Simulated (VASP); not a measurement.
# MgCd3 (Fm-3m) in VASP: notebook

Runs on MgCd3. Level: PBEsol. Tasks: single point.

All numbers are computed with VASP 6.6.1; they aren't measurements. Logs are shortened: lines on timing, memory, paths and dates and some standing lists are left out, and cuts for length are marked.

## (1) The cell of the first run

Symmetry: Fm-3m, No. 225, cubic system. Conventional cell: a = 6.910 Å, b = 6.910 Å, c = 6.910 Å, α = 90.00°, β = 90.00°, γ = 90.00°. Within 3.9 Å of Mg (site symmetry m-3m) lie 14 Cd at 2.99 to 3.46 Å. Within 3.9 Å of Cd (site symmetry m-3m) lie 8 Cd at 2.99 Å and 6 Mg at 3.46 Å. Cd (site symmetry -43m) has 4 Mg at 2.99 Å and 10 Cd at 2.99 to 3.46 Å within 3.9 Å.

## (2) Single point, PBEsol

Contents of INCAR:

```
SYSTEM = MgCd3
PREC     = Accurate       ! precision mode
ENCUT    = 520            ! plane-wave cutoff, eV
EDIFF    = 1E-7           ! SCF threshold, eV
ISMEAR   = 1              ! smearing method
SIGMA    = 0.05           ! smearing width, eV
LREAL    = .FALSE.        ! projectors in reciprocal space
LASPH    = .TRUE.         ! aspherical terms in the spheres
NELM     = 80             ! most SCF steps
ALGO     = Normal         ! electronic algorithm
ISIF     = 2              ! what is computed and relaxed
LWAVE    = .FALSE.        ! write WAVECAR
LCHARG   = .TRUE.         ! write CHGCAR
GGA      = PS             ! functional
LELF     = .TRUE.         ! ELF
LVHAR    = .TRUE.       
NBANDS   = 27             ! bands
```

Contents of KPOINTS:

```
regular mesh
0
G
  6 6 6
  0 0 0
```

Contents of POSCAR:

```
MgCd3
1.0
    0.0000000780      3.4550211053      3.4550212614
    3.4550214955     -0.0000001561      3.4550214955
    3.4550212614      3.4550211053      0.0000000780
Mg Cd
1 3
Direct
    0.5000000000      0.5000000000      0.5000000000
    0.0000000000      0.0000000000      0.0000000000
    0.2499999936      0.2500000113      0.2499999936
    0.7500000064      0.7499999887      0.7500000064
```

Potentials or basis: VASP PAW PBE potentials, release 64 (Mg, Cd).

Started as:

```bash
> cat potpaw_PBE.64/Mg/POTCAR potpaw_PBE.64/Cd/POTCAR > POTCAR
> mpirun -np 1 vasp_std > vasp.out
```

OUTCAR:

```text
SYSTEM = MgCd3
   PREC = Accurate
   ENCUT = 520
   EDIFF = 1E-7
   ISMEAR = 1
   LREAL = .FALSE.
   LASPH = .TRUE.
   NELM = 80
   ISIF = 2
   GGA = PS

 ion  position               nearest neighbor table
   1  0.500  0.500  0.500-   3 2.99   4 2.99   3 2.99   4 2.99   3 2.99   4 2.99   4 2.99   3 2.99
                             2 3.46   2 3.46   2 3.46   2 3.46   2 3.46   2 3.46
   2  0.000  0.000  0.000-   4 2.99   3 2.99   4 2.99   3 2.99   3 2.99   4 2.99   3 2.99   4 2.99
                             1 3.46   1 3.46   1 3.46   1 3.46   1 3.46   1 3.46
   3  0.250  0.250  0.250-   1 2.99   1 2.99   2 2.99   2 2.99   2 2.99   1 2.99   2 2.99   1 2.99
                             4 3.46   4 3.46   4 3.46   4 3.46   4 3.46   4 3.46
   4  0.750  0.750  0.750-   1 2.99   1 2.99   2 2.99   2 2.99   2 2.99   1 2.99   2 2.99   1 2.99
                             3 3.46   3 3.46   3 3.46   3 3.46   3 3.46   3 3.46

  LATTYP: Found a face centered cubic cell.
 ALAT       =     6.9100429910

  Lattice vectors:

 A1 = (   0.0000000780,   3.4550211053,   3.4550212614)
 A2 = (   3.4550214955,  -0.0000001561,   3.4550214955)
 A3 = (   3.4550212614,   3.4550211053,   0.0000000780)

Analysis of symmetry for initial positions (statically):
=====================================================================
 Subroutine PRICEL returns:
 Original cell was already a primitive cell.

 Routine SETGRP: Setting up the symmetry group for a
 face centered cubic supercell.

 Subroutine GETGRP returns: Found 48 space group operations
 (whereof 48 operations were pure point group operations)
 out of a pool of 48 trial point group operations.

The static configuration has the point symmetry O_h .

Analysis of symmetry for dynamics (positions and initial velocities):
=====================================================================
 Subroutine PRICEL returns:
 Original cell was already a primitive cell.

 Routine SETGRP: Setting up the symmetry group for a
 face centered cubic supercell.

 Subroutine GETGRP returns: Found 48 space group operations
 (whereof 48 operations were pure point group operations)
 out of a pool of 48 trial point group operations.

The dynamic configuration has the point symmetry O_h .

 Subroutine INISYM returns: Found 48 space group operations
 (whereof 48 operations are pure point group operations),
 and found     1 'primitive' translations

----------------------------------------------------------------------------------------

                                     Primitive cell

  volume of cell :      82.4864

  direct lattice vectors                    reciprocal lattice vectors
     0.000000078  3.455021105  3.455021261    -0.144716910  0.144716913  0.144716916
     3.455021496 -0.000000156  3.455021496     0.144716897 -0.144716906  0.144716897
     3.455021261  3.455021105  0.000000078     0.144716916  0.144716913 -0.144716910

  length of vectors
     4.886137816  4.886138257  4.886137816     0.250657046  0.250657023  0.250657046

  position of ions in fractional coordinates (direct lattice)
     0.500000000  0.500000000  0.500000000
     0.000000000  0.000000000  0.000000000
     0.249999994  0.250000011  0.249999994
     0.750000006  0.749999989  0.750000006

  ion indices of the primitive-cell ions
   primitive index   ion index
                 1           1
                 2           2
                 3           3
                 4           4

----------------------------------------------------------------------------------------

 KPOINTS: regular mesh

Automatic generation of k-mesh.
 Grid dimensions read from file:
 generate k-points for:    6    6    6

 Generating k-lattice:

  Cartesian coordinates                     Fractional coordinates (reciprocal lattice)
    -0.024119485  0.024119485  0.024119486     0.166666667  0.000000000  0.000000000
     0.024119483 -0.024119484  0.024119483    -0.000000000  0.166666667 -0.000000000
     0.024119486  0.024119485 -0.024119485     0.000000000  0.000000000  0.166666667

  Length of vectors
     0.041776174  0.041776171  0.041776174

  Shift w.r.t. Gamma in fractional coordinates (k-lattice)
     0.000000000  0.000000000  0.000000000

 Subroutine IBZKPT returns following result:
 ===========================================

 Found     16 irreducible k-points:

 Following reciprocal coordinates:
            Coordinates               Weight
  0.000000  0.000000  0.000000      1.000000
  0.166667 -0.000000 -0.000000      8.000000
  0.333333 -0.000000 -0.000000      8.000000
  0.500000  0.000000 -0.000000      4.000000
  0.166667  0.166667  0.000000      6.000000
  0.333333  0.166667 -0.000000     24.000000
[... 8 lines left out ...]
 -0.333333  0.333333  0.166667     24.000000
 -0.333333  0.500000  0.166667     12.000000
   k-points           NKPTS =     16   k-points in BZ     NKDIM =     16   number of bands    NBANDS=     27
   number of dos      NEDOS =    301   number of ions     NIONS =      4
   total plane-waves  NPLWV =  46656
   dimension x,y,z NGX =    36 NGY =   36 NGZ =   36
   dimension x,y,z NGXF=    72 NGYF=   72 NGZF=   72
   ions per type =               1   3
   NGX,Y,Z   is equivalent  to a cutoff of  12.25, 12.25, 12.25 a.u.
   NGXF,Y,Z  is equivalent  to a cutoff of  24.50, 24.50, 24.50 a.u.
 SYSTEM =  MgCd3
   PREC   = accura    normal or accurate (medium, high low for compatibility)
   ISTART =      0    job   : 0-new  1-cont  2-samecut
   ICHARG =      2    charge: 1-file 2-atom 10-const
   ISPIN  =      1    spin polarized calculation?
   LNONCOLLINEAR =      F non collinear calculations
   LSORBIT =      F    spin-orbit coupling
   LASPH  =      T    aspherical Exc in radial PAW
   ENCUT  =  520.0 eV  38.22 Ry    6.18 a.u.   9.08  9.08  9.08*2*pi/ulx,y,z
   NELM   =     80;   NELMIN=  2; NELMDL= -5     # of ELM steps
   EDIFF  = 0.1E-06   stopping-criterion for ELM
   LREAL  =      F    real-space projection
   EDIFFG = 0.1E-05   stopping-criterion for IOM
   NSW    =      0    number of steps for IOM
   IBRION =     -1    ionic relax: 0-MD 1-quasi-New 2-CG
   NFREE  =      0    steps in history (QN), initial steepest desc. (CG)
   ISIF   =      2    stress and relaxation
   ISYM   =      2    0-nonsym 1-usesym 2-fastsym
   POTIM  = 0.5000    time-step for ionic-motion
   TEBEG  =    0.0;   TEEND  =   0.0 temperature during run
   PSTRESS=    0.0 pullay stress
   NELECT =      38.0000    total number of electrons
   NUPDOWN=      -1.0000    fix difference up-down
   EMIN   =  10.00;   EMAX   =-10.00  energy-range for DOS
   EFERMI =   0.00;   METHOD = LEGACY
   ISMEAR =     1;   SIGMA  =   0.05  broadening in eV -4-tet -1-fermi 0-gaus
   EFERMI_NEDOS =   21; number of points for ismear=-14 and -15
   IALGO  =     38    algorithm
   IMIX   =      4    mixing-type and parameters
     AMIX     =   0.40;   BMIX     =  1.00
     AMIX_MAG =   1.60;   BMIX_MAG =  1.00
  volume/ion in A,a.u.               =      20.62       139.16
  Fermi-wavevector in a.u.,A,eV,Ry     =   1.264373  2.389319 21.750814  1.598640
  Thomas-Fermi vector in A             =   2.397682
   LORBIT       =      0    0 simple, 1 ext, 2 COOP (PROOUT), +10 PAW based schemes
   GGA     = PS    functional components
   LHFCALC =     F    Hartree Fock is set to
   AEXX    =    0.0000 exact exchange contribution
   IVDW    =     0    specifies the selected vdW correction
   LEPSILON=     F    determine dielectric tensor
   LRPA    =     F    only Hartree local field effects (RPA)
 non-spin polarized calculation
 Methfessel and Paxton  Order N= 1 SIGMA  =   0.05
  energy-cutoff  :      520.00
  volume of cell :       82.49
 maximum number of plane-waves:      2252
   NGX = 19   NGY = 19   NGZ = 19

 number of electron      38.0000024 magnetization

 Free energy of the ion-electron system (eV)
  ---------------------------------------------------
  ext. energy  EPLUGINS =         0.00000000
  ---------------------------------------------------
  free energy    TOTEN  =        -5.40749841 eV

  energy without entropy =       -5.40655841  energy(sigma->0) =       -5.40718508

 E-fermi :   3.2134     XC(G=0): -10.8225

 val. band max:        3.1756502744   @ k =  -0.3333   0.1667   0.0000
 cond. band min:       3.2253928712   @ k =   0.3333   0.1667  -0.0000
 fundamental gap:      0.0497425969
 Fermi energy:         3.2133788524

 k-point     1 :       0.0000    0.0000    0.0000
  band No.  band energies     occupation
      1      -6.4467      2.00000
      2      -6.4467      2.00000
      3      -6.1349      2.00000
      4      -6.1349      2.00000
      5      -6.1349      2.00000
      6      -6.1347      2.00000
[... 19 lines left out ...]
     26       6.8070      0.00000
     27       6.8070      0.00000

 k-point     2 :       0.1667   -0.0000   -0.0000
  band No.  band energies     occupation
      1      -6.3943      2.00000
      2      -6.3943      2.00000
      3      -6.2862      2.00000
      4      -6.2237      2.00000
      5      -6.2237      2.00000
      6      -6.0267      2.00000
[... 19 lines left out ...]
     26       6.6952      0.00000
     27       8.7059      0.00000

 k-point     3 :       0.3333   -0.0000   -0.0000
  band No.  band energies     occupation
      1      -6.3071      2.00000
      2      -6.3009      2.00000
      3      -6.3009      2.00000
      4      -6.2395      2.00000
      5      -6.2395      2.00000
      6      -5.9231      2.00000
[... 19 lines left out ...]
     26       8.4972      0.00000
     27      12.4654      0.00000

 k-point     4 :       0.5000    0.0000   -0.0000
  band No.  band energies     occupation
      1      -6.3179      2.00000
      2      -6.3179      2.00000
      3      -6.2479      2.00000
      4      -6.1314      2.00000
      5      -6.1314      2.00000
      6      -5.9276      2.00000
[... 19 lines left out ...]
     26      10.6752      0.00000
     27      10.8513      0.00000

 k-point     5 :       0.1667    0.1667    0.0000
  band No.  band energies     occupation
      1      -6.3989      2.00000
      2      -6.3810      2.00000
      3      -6.2808      2.00000
      4      -6.2808      2.00000
      5      -6.1520      2.00000
      6      -6.1466      2.00000
[... 19 lines left out ...]
     26       7.9063      0.00000
     27       7.9063      0.00000

 k-point     6 :       0.3333    0.1667   -0.0000
  band No.  band energies     occupation
      1      -6.3752      2.00000
      2      -6.3155      2.00000
      3      -6.2962      2.00000
      4      -6.2741      2.00000
      5      -6.2173      2.00000
      6      -6.0474      2.00000
[... 204 lines left out ...]
      1      -6.4817      2.00000
      2      -6.3573      2.00000
      3      -6.3272      2.00000
      4      -6.3272      2.00000
      5      -6.0825      2.00000
      6      -5.8759      2.00000
[... 19 lines left out ...]
     26      11.4405      0.00000
     27      12.4337      0.00000

 k-point    14 :       0.5000    0.3333    0.1667
  band No.  band energies     occupation
      1      -6.3950      2.00000
      2      -6.3018      2.00000
      3      -6.2975      2.00000
      4      -6.2694      2.00000
      5      -6.1680      2.00000
      6      -5.9733      2.00000
[... 19 lines left out ...]
     26      10.1934      0.00000
     27      11.4342      0.00000

 k-point    15 :      -0.3333    0.3333    0.1667
  band No.  band energies     occupation
      1      -6.3705      2.00000
      2      -6.3411      2.00000
      3      -6.2786      2.00000
      4      -6.2501      2.00000
      5      -6.1507      2.00000
      6      -5.9774      2.00000
[... 19 lines left out ...]
     26      11.1382      0.00000
     27      11.7243      0.00000

 k-point    16 :      -0.3333    0.5000    0.1667
  band No.  band energies     occupation
      1      -6.3764      2.00000
      2      -6.3606      2.00000
      3      -6.3471      2.00000
      4      -6.2997      2.00000
      5      -6.0710      2.00000
      6      -5.9938      2.00000
[... 19 lines left out ...]
     26      12.1660      0.00000
     27      12.3551      0.00000

------------------------ aborting loop because EDIFF is reached ----------------------------------------

  FORCE on cell =-STRESS in cart. coord.  units (eV):
  Direction    XX          YY          ZZ          XY          YZ          ZX
  --------------------------------------------------------------------------------------
  -------------------------------------------------------------------------------------
  Total        0.0649276      0.0649276      0.0649276     -0.0000000     -0.0000000      0.0000000
  in kB        1.2611240      1.2611239      1.2611240     -0.0000001     -0.0000001      0.0000001
  external PRESSURE =       1.2611240 kB  Pullay stress =       0.0000000 kB

 VOLUME and BASIS-vectors are now :
 -----------------------------------------------------------------------------
  energy-cutoff  :      520.00
  volume of cell :       82.49
      direct lattice vectors                 reciprocal lattice vectors
     0.000000078  3.455021105  3.455021261    -0.144716910  0.144716913  0.144716916
     3.455021496 -0.000000156  3.455021496     0.144716897 -0.144716906  0.144716897
     3.455021261  3.455021105  0.000000078     0.144716916  0.144716913 -0.144716910

 POSITION                                       TOTAL-FORCE (eV/Angst)
 -----------------------------------------------------------------------------------
      3.45502      3.45502      3.45502        -0.000000     -0.000000     -0.000000
      0.00000      0.00000      0.00000        -0.000000     -0.000000     -0.000000
      1.72751      1.72751      1.72751        -0.000000     -0.000000     -0.000000
      5.18253      5.18253      5.18253         0.000000      0.000000      0.000000
 -----------------------------------------------------------------------------------
    total drift:                                0.000000      0.000000     -0.000000

  FREE ENERGIE OF THE ION-ELECTRON SYSTEM (eV)
  ---------------------------------------------------
  free  energy   TOTEN  =        -5.4074984118 eV

  energy  without entropy=       -5.4065584117  energy(sigma->0) =       -5.40718508
```

Wall time 22 s (1 thread of Intel Xeon Platinum 8488C (Sapphire Rapids), shared host); peak memory 0.2 GiB.

Results:

```yaml
Free_energy: -5.4075 eV
Pressure: 0.1 GPa
Band_gap_on_the_k_mesh: zero (band 19 reaches 4.68 eV, above the bottom of band 20 at 1.76 eV)
```

Levels at points of the mesh, in eV from the Fermi level:
| k point | band 15 | band 16 | band 17 | band 18 | band 19 | band 20 | band 21 | band 22 | band 23 | band 24 |
| --- | --- | --- | --- | --- | --- | --- | --- | --- | --- | --- |
| (0.00, 0.00, 0.00) | -8.56 | -8.56 | 1.30 | 1.47 | 1.47 | 1.47 | 2.17 | 2.44 | 2.44 | 2.44 |
| (0.50, 0.00, 0.00) | -8.46 | -6.14 | -6.04 | 0.53 | 0.53 | 1.03 | 1.30 | 1.30 | 1.37 | 7.00 |
| (0.50, 0.50, 0.00) | -8.41 | -5.28 | -5.17 | -2.25 | -2.25 | -1.45 | -0.11 | 7.08 | 7.08 | 8.16 |

Caveat: the PAW data sets were made with another functional, which shifts forces and pressure a little.

## (3) Single point, PBEsol

Contents of INCAR:

```
SYSTEM = MgCd3
ALGO = Normal ; EDIFF = 1E-6
ENCUT = 520 ; GGA = PS
ISIF = 2 ; ISMEAR = 1
LASPH = .TRUE. ; LCHARG = .FALSE.
LREAL = .FALSE. ; LWAVE = .FALSE.
NBANDS = 27 ; NELM = 60
PREC = Accurate ; SIGMA = 0.05
```

Contents of KPOINTS:

```
k-points
0
G
  6 6 6
  0 0 0
```

Contents of POSCAR:

```
MgCd3
1.0
    0.0000000953      3.4550210606      3.4550212512
    3.4550215369     -0.0000001905      3.4550215369
    3.4550212512      3.4550210606      0.0000000953
Mg Cd
1 3
Direct
    0.5000000000      0.5000000000      0.5000000000
    0.0000000000      0.0000000000      0.0000000000
    0.2499999920      0.2500000145      0.2499999920
    0.7500000080      0.7499999855      0.7500000080
```

Potentials or basis: VASP PAW PBE potentials, release 64 (Mg, Cd).

Started as:

```bash
> cat potpaw_PBE.64/Mg/POTCAR potpaw_PBE.64/Cd/POTCAR > POTCAR
> mpirun -np 1 vasp_std > vasp.out
```

Run time: 18 s. Hardware: 1 thread of Intel Xeon Platinum 8488C (Sapphire Rapids), shared host; peak memory 0.21 GiB.

The run converged. Its results:

- Free energy: -5.4075 eV
- Pressure: 0.1 GPa
- Band gap on the k mesh: zero (band 19 reaches 4.68 eV, above the bottom of band 20 at 1.76 eV)

Levels at points of the mesh, in eV from the Fermi level:
| k point | band 17 | band 18 | band 19 | band 20 | band 21 | band 22 |
| --- | --- | --- | --- | --- | --- | --- |
| (0.00, 0.00, 0.00) | 1.30 | 1.47 | 1.47 | 1.47 | 2.17 | 2.44 |
| (0.50, 0.00, 0.00) | -6.04 | 0.53 | 0.53 | 1.03 | 1.30 | 1.30 |
| (0.50, 0.50, 0.00) | -5.17 | -2.25 | -2.25 | -1.45 | -0.11 | 7.08 |

Caveat: the PAW data sets were made with another functional, which shifts forces and pressure a little.

(Part 1 of 2 ends here.)
